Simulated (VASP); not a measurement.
# EuZn2Sb2 with optB86b-vdW + U: from relaxation to properties, part 4 of 6

What structure and properties does optB86b-vdW + U give EuZn2Sb2, and how near are they to the measured ones? The start is a computed cell from the Materials Project.

VASP 6.6.1, plane waves and PAW; the level of theory is named at each step.

Still holding for the runs below: The cell holds one magnetic atom, so no antiferromagnetic order fits into it. Experiment finds antiferromagnetic order in this phase (below 13 K, arxiv:1202.4004), so this ferromagnetic run describes another state. The k-mesh is coarse for a metal.

So far. Step 2 (Relaxing cell and atoms (optB86b-vdW + U)): It ends with a largest force of 0.008 eV/Å and a pressure of 0.01 GPa. Step 3 (Density, ELF and potential (optB86b-vdW + U)): In this run the pressure is -0.02 GPa, small enough to go on. The relaxed cell has a = 4.525, c = 7.504 Å (conventional setting).

## Step 4: Bands along the symmetry lines (optB86b-vdW + U)

This step: optB86b-vdW, DFT+U (Eu f 7 eV), spin-polarised from a ferromagnetic start; plane waves and PAW (Eu, Zn, Sb) (VASP 6.6.1).

Levels along the symmetry lines show where the bands peak and cross; KPOINTS_OPT computes them in the converged potential.

Contents of INCAR:

```
SYSTEM = EuZn2Sb2
PREC = Accurate
ENCUT = 450
EDIFF = 1E-06
NELM = 150
ISMEAR = 1
SIGMA = 0.2
LREAL = .FALSE.
ALGO = Normal
GGA = MK
AGGAC = 0
LUSE_VDW = .TRUE.
PARAM1 = 0.1234
PARAM2 = 1
LASPH = .TRUE.
NBANDS = 43
ISPIN = 2
MAGMOM = 6.76 -0.009 -0.009 -0.02 -0.02
LDAU = .TRUE.
LDAUTYPE = 2
LDAUL = 3 -1 -1
LDAUU = 7 0 0
LDAUJ = 0 0 0
LDAUPRINT = 1
LMAXMIX = 6
AMIX = 0.2
BMIX = 1E-04
AMIX_MAG = 0.8
BMIX_MAG = 1E-04
LORBIT = 11
LWAVE = .FALSE.
LCHARG = .FALSE.
KPAR = 4
```

Contents of POSCAR:

```
EuZn2Sb2
1.0
    4.5248177911      0.0000000000      0.0000000000
   -2.2624088956      3.9186071547      0.0000000000
    0.0000000000      0.0000000000      7.5037452464
Eu Zn Sb
1 2 2
Direct
    0.0000000000      0.0000000000      0.0000000000
    0.6666666700      0.3333333300      0.3617617069
    0.3333333300      0.6666666700      0.6382382931
    0.6666666700      0.3333333300      0.7344630356
    0.3333333300      0.6666666700      0.2655369644
```

Contents of KPOINTS:

```
Automatic mesh
0
Gamma
6 6 3
0 0 0
```

Contents of KPOINTS_OPT:

```
Line mode
16
Line-mode
Reciprocal
  0.00000000   0.00000000   0.00000000 GAMMA
  0.50000000   0.00000000   0.00000000 M

  0.50000000   0.00000000   0.00000000 M
  0.33333333   0.33333333   0.00000000 K

  0.33333333   0.33333333   0.00000000 K
  0.00000000   0.00000000   0.00000000 GAMMA

  0.00000000   0.00000000   0.00000000 GAMMA
  0.00000000   0.00000000   0.50000000 A

  0.00000000   0.00000000   0.50000000 A
  0.50000000   0.00000000   0.50000000 L

  0.50000000   0.00000000   0.50000000 L
  0.33333333   0.33333333   0.50000000 H

  0.33333333   0.33333333   0.50000000 H
  0.00000000   0.00000000   0.50000000 A

  0.50000000   0.00000000   0.50000000 L
  0.50000000   0.00000000   0.00000000 M

  0.33333333   0.33333333   0.00000000 K
  0.33333333   0.33333333   0.50000000 H
```

Potentials, in the order of the species: Eu, Zn and Sb (PBE family, release 64).

Launch:

```console
mpirun -np 4 vasp_std
```

The log of the run:

```text
[banner, memory and clock lines left out]
running    4 mpi-ranks, on    1 nodes
 distrk:  each k-point on    1 cores,    4 groups
 distr:  one band on    1 cores,    1 groups

 POSCAR found type information on POSCAR EuZnSb
 POSCAR found :  3 types and       5 ions
 [... a notice as in an earlier step ...]

 [... a notice as in an earlier step ...]

 LDA part: xc-table for (Slater+PW92), standard interpolation
 POSCAR, INCAR and KPOINTS ok, starting setup
 FFT: planning ... GRIDC
 FFT: planning ... GRID_SOFT
 FFT: planning ... GRID
 WAVECAR not read
 entering main loop
       N       E                     dE             d eps       ncg     rms          rms(c)
DAV:   1     0.350694533420E+03    0.35069E+03   -0.18114E+04  4112   0.336E+03
DAV:   2     0.587739743034E+02   -0.29192E+03   -0.25755E+03  3925   0.432E+02
DAV:   3     0.187828933192E+01   -0.56896E+02   -0.55700E+02  3610   0.133E+02
DAV:   4    -0.342659258037E+01   -0.53049E+01   -0.52637E+01  4992   0.366E+01
DAV:   5    -0.393775387679E+01   -0.51116E+00   -0.51037E+00  5200   0.113E+01    0.346E+01
DAV:   6    -0.985841003161E+01   -0.59207E+01   -0.23897E+00  4753   0.210E+01    0.165E+01
DAV:   7    -0.991225007045E+01   -0.53840E-01   -0.11161E+00  4756   0.125E+01    0.110E+01
DAV:   8    -0.987227953535E+01    0.39971E-01   -0.29753E-01  4952   0.873E+00    0.946E+00
DAV:   9    -0.987845122232E+01   -0.61717E-02   -0.43896E-02  5272   0.153E+00    0.627E+00
DAV:  10    -0.988617402811E+01   -0.77228E-02   -0.22460E-02  4357   0.195E+00    0.349E+00
DAV:  11    -0.988742842593E+01   -0.12544E-02   -0.71342E-03  4917   0.127E+00    0.641E-01
DAV:  12    -0.988720849993E+01    0.21993E-03   -0.14240E-03  5261   0.475E-01    0.307E-01
DAV:  13    -0.988713208119E+01    0.76419E-04   -0.25977E-04  4389   0.861E-02    0.158E-01
DAV:  14    -0.988711247287E+01    0.19608E-04   -0.15897E-04  4762   0.206E-01    0.262E-01
DAV:  15    -0.988712011578E+01   -0.76429E-05   -0.61847E-05  4432   0.570E-02    0.750E-02
DAV:  16    -0.988712137595E+01   -0.12602E-05   -0.10530E-05  3960   0.175E-02    0.325E-02
DAV:  17    -0.988712143942E+01   -0.63466E-07   -0.26542E-06  3693   0.200E-02
   1 F= -.98871214E+01 E0= -.98885005E+01  d E =0.413712E-02  mag=     6.9939
 Start KPOINTS_OPT (optional k-point list driver)
k-point batch [1-17\144]
       N       E                     dE             ncg
DAV:   1     0.273536010479E+04   -0.83459E+04     4202
DAV:   2    -0.234985448902E+04   -0.50852E+04     3988
DAV:   3    -0.321557780575E+04   -0.86572E+03     4159
DAV:   4    -0.328612803456E+04   -0.70550E+02     5083
DAV:   5    -0.329169718854E+04   -0.55692E+01     5373
DAV:   6    -0.329241119306E+04   -0.71400E+00     5272
DAV:   7    -0.329246510534E+04   -0.53912E-01     5088
DAV:   8    -0.329247752466E+04   -0.12419E-01     4584
DAV:   9    -0.329248068898E+04   -0.31643E-02     4616
DAV:  10    -0.329248144395E+04   -0.75497E-03     3520
DAV:  11    -0.329248159382E+04   -0.14987E-03     3272
DAV:  12    -0.329248164387E+04   -0.50050E-04     2832
DAV:  13    -0.329248166004E+04   -0.16175E-04     2696
DAV:  14    -0.329248166527E+04   -0.52307E-05     2400
DAV:  15    -0.329248166647E+04   -0.11927E-05     2182
DAV:  16    -0.329248166676E+04   -0.29414E-06     2043
[...]
k-point batch [137-144\144]
       N       E                     dE             ncg
DAV:   1     0.136899982925E+05   -0.10100E+05     1949
DAV:   2     0.113199846820E+05   -0.23700E+04     1854
DAV:   3     0.109192151380E+05   -0.40077E+03     1964
DAV:   4     0.108884865362E+05   -0.30729E+02     2417
DAV:   5     0.108860469703E+05   -0.24396E+01     2623
DAV:   6     0.108858511118E+05   -0.19586E+00     2376
DAV:   7     0.108858229078E+05   -0.28204E-01     2552
DAV:   8     0.108858198109E+05   -0.30969E-02     2184
DAV:   9     0.108858186981E+05   -0.11128E-02     2288
DAV:  10     0.108858184556E+05   -0.24254E-03     1808
DAV:  11     0.108858184095E+05   -0.46095E-04     1528
DAV:  12     0.108858184001E+05   -0.93894E-05     1400
DAV:  13     0.108858183963E+05   -0.38675E-05     1208
DAV:  14     0.108858183955E+05   -0.73301E-06     1088
```

It took 12 min on 4 MPI ranks of AMD EPYC 7R43, shared host; peak memory 2.5 GiB; 48 min of CPU time.

OUTCAR, selected parts (step 4):

```text
The static configuration has the point symmetry D_3d.

 Found     17 irreducible k-points:

   k-points           NKPTS =     17   k-points in BZ     NKDIM =     17   number of bands    NBANDS=     43

   NELECT =      51.0000    total number of electrons

atom =   1  type =  1  l = 3

 onsite density matrix

spin component  1

spin component  2

 occupancies and eigenvectors

  o =  0.0001  v =  0.0000  0.0000  0.0000  0.0000  0.0000  0.0000  0.0000 -0.6686 -0.0000  0.0000  0.7436  0.0000 -0.0000  0.0000      0.0000  0.0000  0.0000  0.0000  0.0000  0.0000  0.0000  0.0000  0.0000  0.0000  0.0000  0.0000  0.0000  0.0000
  o =  0.0004  v =  0.0000  0.0000  0.0000  0.0000  0.0000  0.0000  0.0000 -0.0000  0.0000 -0.0000 -0.0000  0.0000 -0.0000 -1.0000      0.0000  0.0000  0.0000  0.0000  0.0000  0.0000  0.0000  0.0000  0.0000  0.0000  0.0000  0.0000  0.0000  0.0000
  o =  0.0006  v =  0.0000  0.0000  0.0000  0.0000  0.0000  0.0000  0.0000 -0.0000  0.2622  0.2020 -0.0000  0.9420  0.0562  0.0000      0.0000  0.0000  0.0000  0.0000  0.0000  0.0000  0.0000  0.0000  0.0000  0.0000  0.0000  0.0000  0.0000  0.0000
  o =  0.0006  v =  0.0000  0.0000  0.0000  0.0000  0.0000  0.0000  0.0000 -0.0000 -0.0562  0.9420 -0.0000 -0.2020  0.2622 -0.0000      0.0000  0.0000  0.0000  0.0000  0.0000  0.0000  0.0000  0.0000  0.0000  0.0000  0.0000  0.0000  0.0000  0.0000
  o =  0.0013  v =  0.0000  0.0000  0.0000  0.0000  0.0000  0.0000  0.0000 -0.7436  0.0000 -0.0000 -0.6686 -0.0000  0.0000  0.0000      0.0000  0.0000  0.0000  0.0000  0.0000  0.0000  0.0000  0.0000  0.0000  0.0000  0.0000  0.0000  0.0000  0.0000
  o =  0.0015  v =  0.0000  0.0000  0.0000  0.0000  0.0000  0.0000  0.0000  0.0000  0.9418 -0.0565  0.0000 -0.2621  0.2030 -0.0000      0.0000  0.0000  0.0000  0.0000  0.0000  0.0000  0.0000  0.0000  0.0000  0.0000  0.0000  0.0000  0.0000  0.0000
  o =  0.0015  v =  0.0000  0.0000  0.0000  0.0000  0.0000  0.0000  0.0000  0.0000 -0.2030 -0.2621  0.0000  0.0565  0.9418  0.0000      0.0000  0.0000  0.0000  0.0000  0.0000  0.0000  0.0000  0.0000  0.0000  0.0000  0.0000  0.0000  0.0000  0.0000
  o =  0.9756  v = -0.0000 -0.6764  0.1510  0.0000  0.7062 -0.1446 -0.0000  0.0000  0.0000  0.0000  0.0000  0.0000  0.0000  0.0000      0.0000  0.0000  0.0000  0.0000  0.0000  0.0000  0.0000  0.0000  0.0000  0.0000  0.0000  0.0000  0.0000  0.0000
  o =  0.9756  v =  0.0000 -0.1446 -0.7062 -0.0000  0.1510  0.6764 -0.0000  0.0000  0.0000  0.0000  0.0000  0.0000  0.0000  0.0000      0.0000  0.0000  0.0000  0.0000  0.0000  0.0000  0.0000  0.0000  0.0000  0.0000  0.0000  0.0000  0.0000  0.0000
  o =  0.9764  v =  0.8647 -0.0000 -0.0000  0.5024 -0.0000 -0.0000 -0.0000  0.0000  0.0000  0.0000  0.0000  0.0000  0.0000  0.0000      0.0000  0.0000  0.0000  0.0000  0.0000  0.0000  0.0000  0.0000  0.0000  0.0000  0.0000  0.0000  0.0000  0.0000
  o =  0.9788  v = -0.0000 -0.7062 -0.1446  0.0000 -0.6764 -0.1510  0.0000  0.0000  0.0000  0.0000  0.0000  0.0000  0.0000  0.0000      0.0000  0.0000  0.0000  0.0000  0.0000  0.0000  0.0000  0.0000  0.0000  0.0000  0.0000  0.0000  0.0000  0.0000
  o =  0.9788  v = -0.0000  0.1510 -0.6764  0.0000  0.1446 -0.7062 -0.0000  0.0000  0.0000  0.0000  0.0000  0.0000  0.0000  0.0000      0.0000  0.0000  0.0000  0.0000  0.0000  0.0000  0.0000  0.0000  0.0000  0.0000  0.0000  0.0000  0.0000  0.0000
  o =  0.9791  v =  0.0000  0.0000 -0.0000 -0.0000  0.0000 -0.0000  1.0000  0.0000  0.0000  0.0000  0.0000  0.0000  0.0000  0.0000      0.0000  0.0000  0.0000  0.0000  0.0000  0.0000  0.0000  0.0000  0.0000  0.0000  0.0000  0.0000  0.0000  0.0000
  o =  0.9793  v =  0.5024 -0.0000 -0.0000 -0.8647 -0.0000 -0.0000 -0.0000  0.0000  0.0000  0.0000  0.0000  0.0000  0.0000  0.0000      0.0000  0.0000  0.0000  0.0000  0.0000  0.0000  0.0000  0.0000  0.0000  0.0000  0.0000  0.0000  0.0000  0.0000

 E-fermi :   3.9889

 spin component 1
 k-point     1 :       0.0000    0.0000    0.0000
  band No.  band energies     occupation
    ...
     23       2.3523      1.00000
     24       2.3936      1.00000
     25       2.7596      1.00000
     26       2.7596      1.00000
     27       3.8324      0.98537
     28       4.4270     -0.00412
     29       4.4270     -0.00412
     30       4.5903     -0.00009
     31       5.2494     -0.00000
     32       5.7449     -0.00000
    ...

 k-point     2 :       0.1667    0.0000    0.0000
  band No.  band energies     occupation
    ...
     25       2.3663      1.00000
     26       2.6599      1.00000
     27       2.7591      1.00000
     28       3.7499      1.03531
     29       3.8627      0.93342
     30       5.0719     -0.00000
     31       5.6847     -0.00000
     32       6.1886     -0.00000
     33       6.8192     -0.00000
     34       6.8394     -0.00000
    ...

 k-point     3 :       0.3333    0.0000    0.0000
  band No.  band energies     occupation
    ...
     25       2.3575      1.00000
     26       2.3934      1.00000
     27       2.5658      1.00000
     28       2.9095      1.00000
     29       2.9834      1.00000
     30       4.5501     -0.00027
     31       6.2474     -0.00000
     32       6.7340     -0.00000
     33       7.3883     -0.00000
     34       7.3928     -0.00000
    ...

 k-point     4 :       0.5000    0.0000    0.0000
  band No.  band energies     occupation
    ...
     25       2.3612      1.00000
     26       2.3710      1.00000
     27       2.4209      1.00000
     28       2.5695      1.00000
     29       2.6474      1.00000
     30       4.2337     -0.03546
     31       6.3757     -0.00000
     32       6.6304     -0.00000
     33       7.9932      0.00000
     34       8.1917      0.00000
    ...

Total vdW correction in eV:     10.4725466

  Total        0.0003427      0.0003427      0.0475272     -0.0000000      0.0000000      0.0000000
  in kB        0.0041265      0.0041265      0.5723238     -0.0000000      0.0000000      0.0000000
  external PRESSURE =       0.1935256 kB  Pullay stress =       0.0000000 kB

 POSITION                                       TOTAL-FORCE (eV/Angst)
 -----------------------------------------------------------------------------------
      0.00000      0.00000      0.00000         0.000000      0.000000     -0.000000
      2.26241      1.30620      2.71457         0.000000      0.000000      0.004758
     -0.00000      2.61240      4.78918         0.000000      0.000000     -0.004758
      2.26241      1.30620      5.51122        -0.000000     -0.000000      0.007963
     -0.00000      2.61240      1.99252         0.000000      0.000000     -0.007963
 -----------------------------------------------------------------------------------
    total drift:                               -0.000000     -0.000000      0.000000

  FREE ENERGIE OF THE ION-ELECTRON SYSTEM (eV)
  ---------------------------------------------------
  free  energy   TOTEN  =        -9.8871214394 eV

  energy  without entropy=       -9.8912585641  energy(sigma->0) =       -9.88850048

Total vdW correction in eV:     10.4724239

[... 11 parts as in an earlier step ...]

[... 9 further parts left out ...]
```

Spin-orbit coupling is off here; with elements this heavy it splits and shifts levels by tenths of an eV or more.

This step gave:

```
SCF cycles : 17
bands      : 43
pressure   : 0.01935 GPa
```

Spin up. The electronic bands at the labelled points (eV, zero at the Fermi level; # counts the bands kept):

```tsv
point	#20	#21	#22	#23	#24	#25	#26	#27
Γ	-1.23	-0.16	0.44	0.44	0.60	1.26	1.76	2.18
0.53 of the way	-1.55	-1.40	-0.74	-0.70	0.81	2.14	2.53	3.10
M	-1.62	-1.57	-1.42	-1.34	0.24	2.39	2.64	4.00
0.53 of the way	-1.61	-1.60	-1.60	-1.51	1.78	2.52	2.71	3.22
K	-1.64	-1.59	-1.59	-1.58	2.52	2.67	2.67	3.45
0.47 of the way	-1.58	-1.55	-1.32	-0.59	1.65	2.29	2.66	2.80
Γ	-1.23	-0.16	0.44	0.44	0.60	1.26	1.76	2.18
0.53 of the way	-1.03	-0.81	-0.14	0.02	0.02	1.63	2.20	2.20
A	-0.71	-0.71	-0.44	-0.44	-0.13	1.61	2.13	2.13
0.47 of the way	-1.47	-1.41	-1.28	-0.56	1.02	1.70	2.67	2.94
L	-1.63	-1.61	-0.71	-0.51	0.75	1.18	1.73	2.32
0.53 of the way	-1.60	-1.60	-1.44	-0.86	1.21	1.77	2.64	3.08
H	-1.62	-1.60	-1.33	-1.33	1.66	1.66	3.29	4.02
0.47 of the way	-1.55	-1.48	-1.21	-1.09	1.24	1.95	2.56	3.17
A	-0.71	-0.71	-0.44	-0.44	-0.13	1.61	2.13	2.13
jump to L	-1.63	-1.61	-0.71	-0.51	0.75	1.18	1.73	2.32
0.47 of the way	-1.63	-1.61	-1.15	-0.91	0.49	1.80	2.01	3.15
M	-1.62	-1.57	-1.42	-1.34	0.24	2.39	2.64	4.00
jump to K	-1.64	-1.59	-1.59	-1.58	2.52	2.67	2.67	3.45
0.53 of the way	-1.63	-1.59	-1.49	-1.49	2.06	2.06	3.01	3.84
H	-1.62	-1.60	-1.33	-1.33	1.66	1.66	3.29	4.02
```

Of the projections kept (Eu, Zn, Sb), the largest for each band there; the rest of the weight can lie on other orbitals:

```tsv
point	#20	#21	#22	#23	#24	#25	#26	#27
Γ	Sb 0.61	Zn 0.72	Sb 0.69	Sb 0.69	Sb 0.72	Sb 0.51	Eu 0.56	Eu 0.66
M	Eu 1.00	Eu 0.99	Eu 0.88	Sb 0.62	Zn 0.54	Eu 0.45	Sb 0.46	Eu 0.62
K	Eu 1.00	Eu 0.97	Eu 0.97	Eu 0.97	Eu 0.50	Eu 0.43	Eu 0.43	Eu 0.66
Γ	Sb 0.61	Zn 0.72	Sb 0.69	Sb 0.69	Sb 0.72	Sb 0.51	Eu 0.56	Eu 0.66
A	Sb 0.62	Sb 0.62	Sb 0.51	Sb 0.51	Zn 0.74	Zn 0.58	Eu 0.69	Eu 0.69
L	Eu 1.00	Eu 1.00	Sb 0.49	Sb 0.57	Eu 0.66	Zn 0.72	Zn 0.43	Zn 0.50
```

Spin down. Electronic bands along the path, in eV, zero at the Fermi level; # counts the bands kept:

```tsv
point	#13	#14	#15	#16	#17	#18	#19	#20
Γ	-1.15	-0.22	0.28	0.28	0.43	1.37	2.12	2.58
0.53 of the way	-2.51	-1.64	-0.76	-0.72	0.95	2.38	2.77	3.44
M	-2.30	-1.98	-1.83	-1.25	0.41	2.70	2.72	4.39
0.53 of the way	-3.07	-2.17	-1.74	-1.53	1.94	2.83	3.00	3.51
K	-3.70	-1.84	-1.84	-1.77	2.76	2.98	2.98	3.85
0.47 of the way	-2.83	-2.18	-1.32	-0.60	1.96	2.31	3.04	3.08
Γ	-1.15	-0.22	0.28	0.28	0.43	1.37	2.12	2.58
0.53 of the way	-0.99	-0.89	-0.17	-0.08	-0.08	1.68	2.60	2.60
A	-0.63	-0.63	-0.57	-0.57	-0.12	1.58	2.52	2.52
0.47 of the way	-1.71	-1.58	-1.27	-0.60	1.13	1.92	2.95	3.06
L	-2.24	-2.17	-0.84	-0.61	1.07	1.18	1.95	2.42
0.53 of the way	-2.84	-2.18	-1.66	-0.94	1.51	1.96	2.68	3.28
H	-3.20	-2.59	-1.44	-1.44	1.92	1.92	3.85	4.21
0.47 of the way	-2.15	-1.80	-1.32	-1.07	1.43	2.24	2.97	3.22
A	-0.63	-0.63	-0.57	-0.57	-0.12	1.58	2.52	2.52
jump to L	-2.24	-2.17	-0.84	-0.61	1.07	1.18	1.95	2.42
0.47 of the way	-2.23	-2.14	-1.22	-1.01	0.65	2.02	2.12	3.30
M	-2.30	-1.98	-1.83	-1.25	0.41	2.70	2.72	4.39
jump to K	-3.70	-1.84	-1.84	-1.77	2.76	2.98	2.98	3.85
0.53 of the way	-3.49	-2.17	-1.63	-1.63	2.33	2.33	3.33	4.21
H	-3.20	-2.59	-1.44	-1.44	1.92	1.92	3.85	4.21
```

Of the projections kept (Eu, Zn, Sb), the largest for each band there; the rest of the weight can lie on other orbitals:

```tsv
point	#13	#14	#15	#16	#17	#18	#19	#20
Γ	Sb 0.64	Zn 0.77	Sb 0.77	Sb 0.77	Sb 0.84	Sb 0.54	Eu 0.57	Eu 0.52
M	Sb 0.64	Sb 0.63	Sb 0.62	Sb 0.65	Zn 0.60	Eu 0.35	Sb 0.47	Eu 0.56
K	Sb 0.62	Sb 0.64	Sb 0.64	Sb 0.65	Eu 0.36	Zn 0.37	Zn 0.37	Eu 0.53
Γ	Sb 0.64	Zn 0.77	Sb 0.77	Sb 0.77	Sb 0.84	Sb 0.54	Eu 0.57	Eu 0.52
A	Sb 0.66	Sb 0.66	Sb 0.68	Sb 0.68	Zn 0.76	Zn 0.62	Eu 0.53	Eu 0.53
L	Sb 0.62	Sb 0.64	Sb 0.70	Sb 0.74	Eu 0.56	Zn 0.73	Zn 0.46	Zn 0.53
```

There is no gap at this level.

(Continued in part 5 of 6.)

[Lines on the potential files, build, host, timing and source positions are cut from VASP's logs without a mark.]

[Logs are printed without paths, hosts, clocks, repeated set-up lines and the standing remarks that a program may print on its own settings, such as how far it seeks lower states.]

[Hosts, paths, dates, database ids (printed as entryN), source tags and the programs' standing remarks are cut or masked in the printed files.]

[A measured line is paired with the nearest computed mode of its activity, which favours agreement.]

[In band tables of VASP the shares of atoms and orbitals are scaled to a sum of 1 inside the atoms' spheres.]
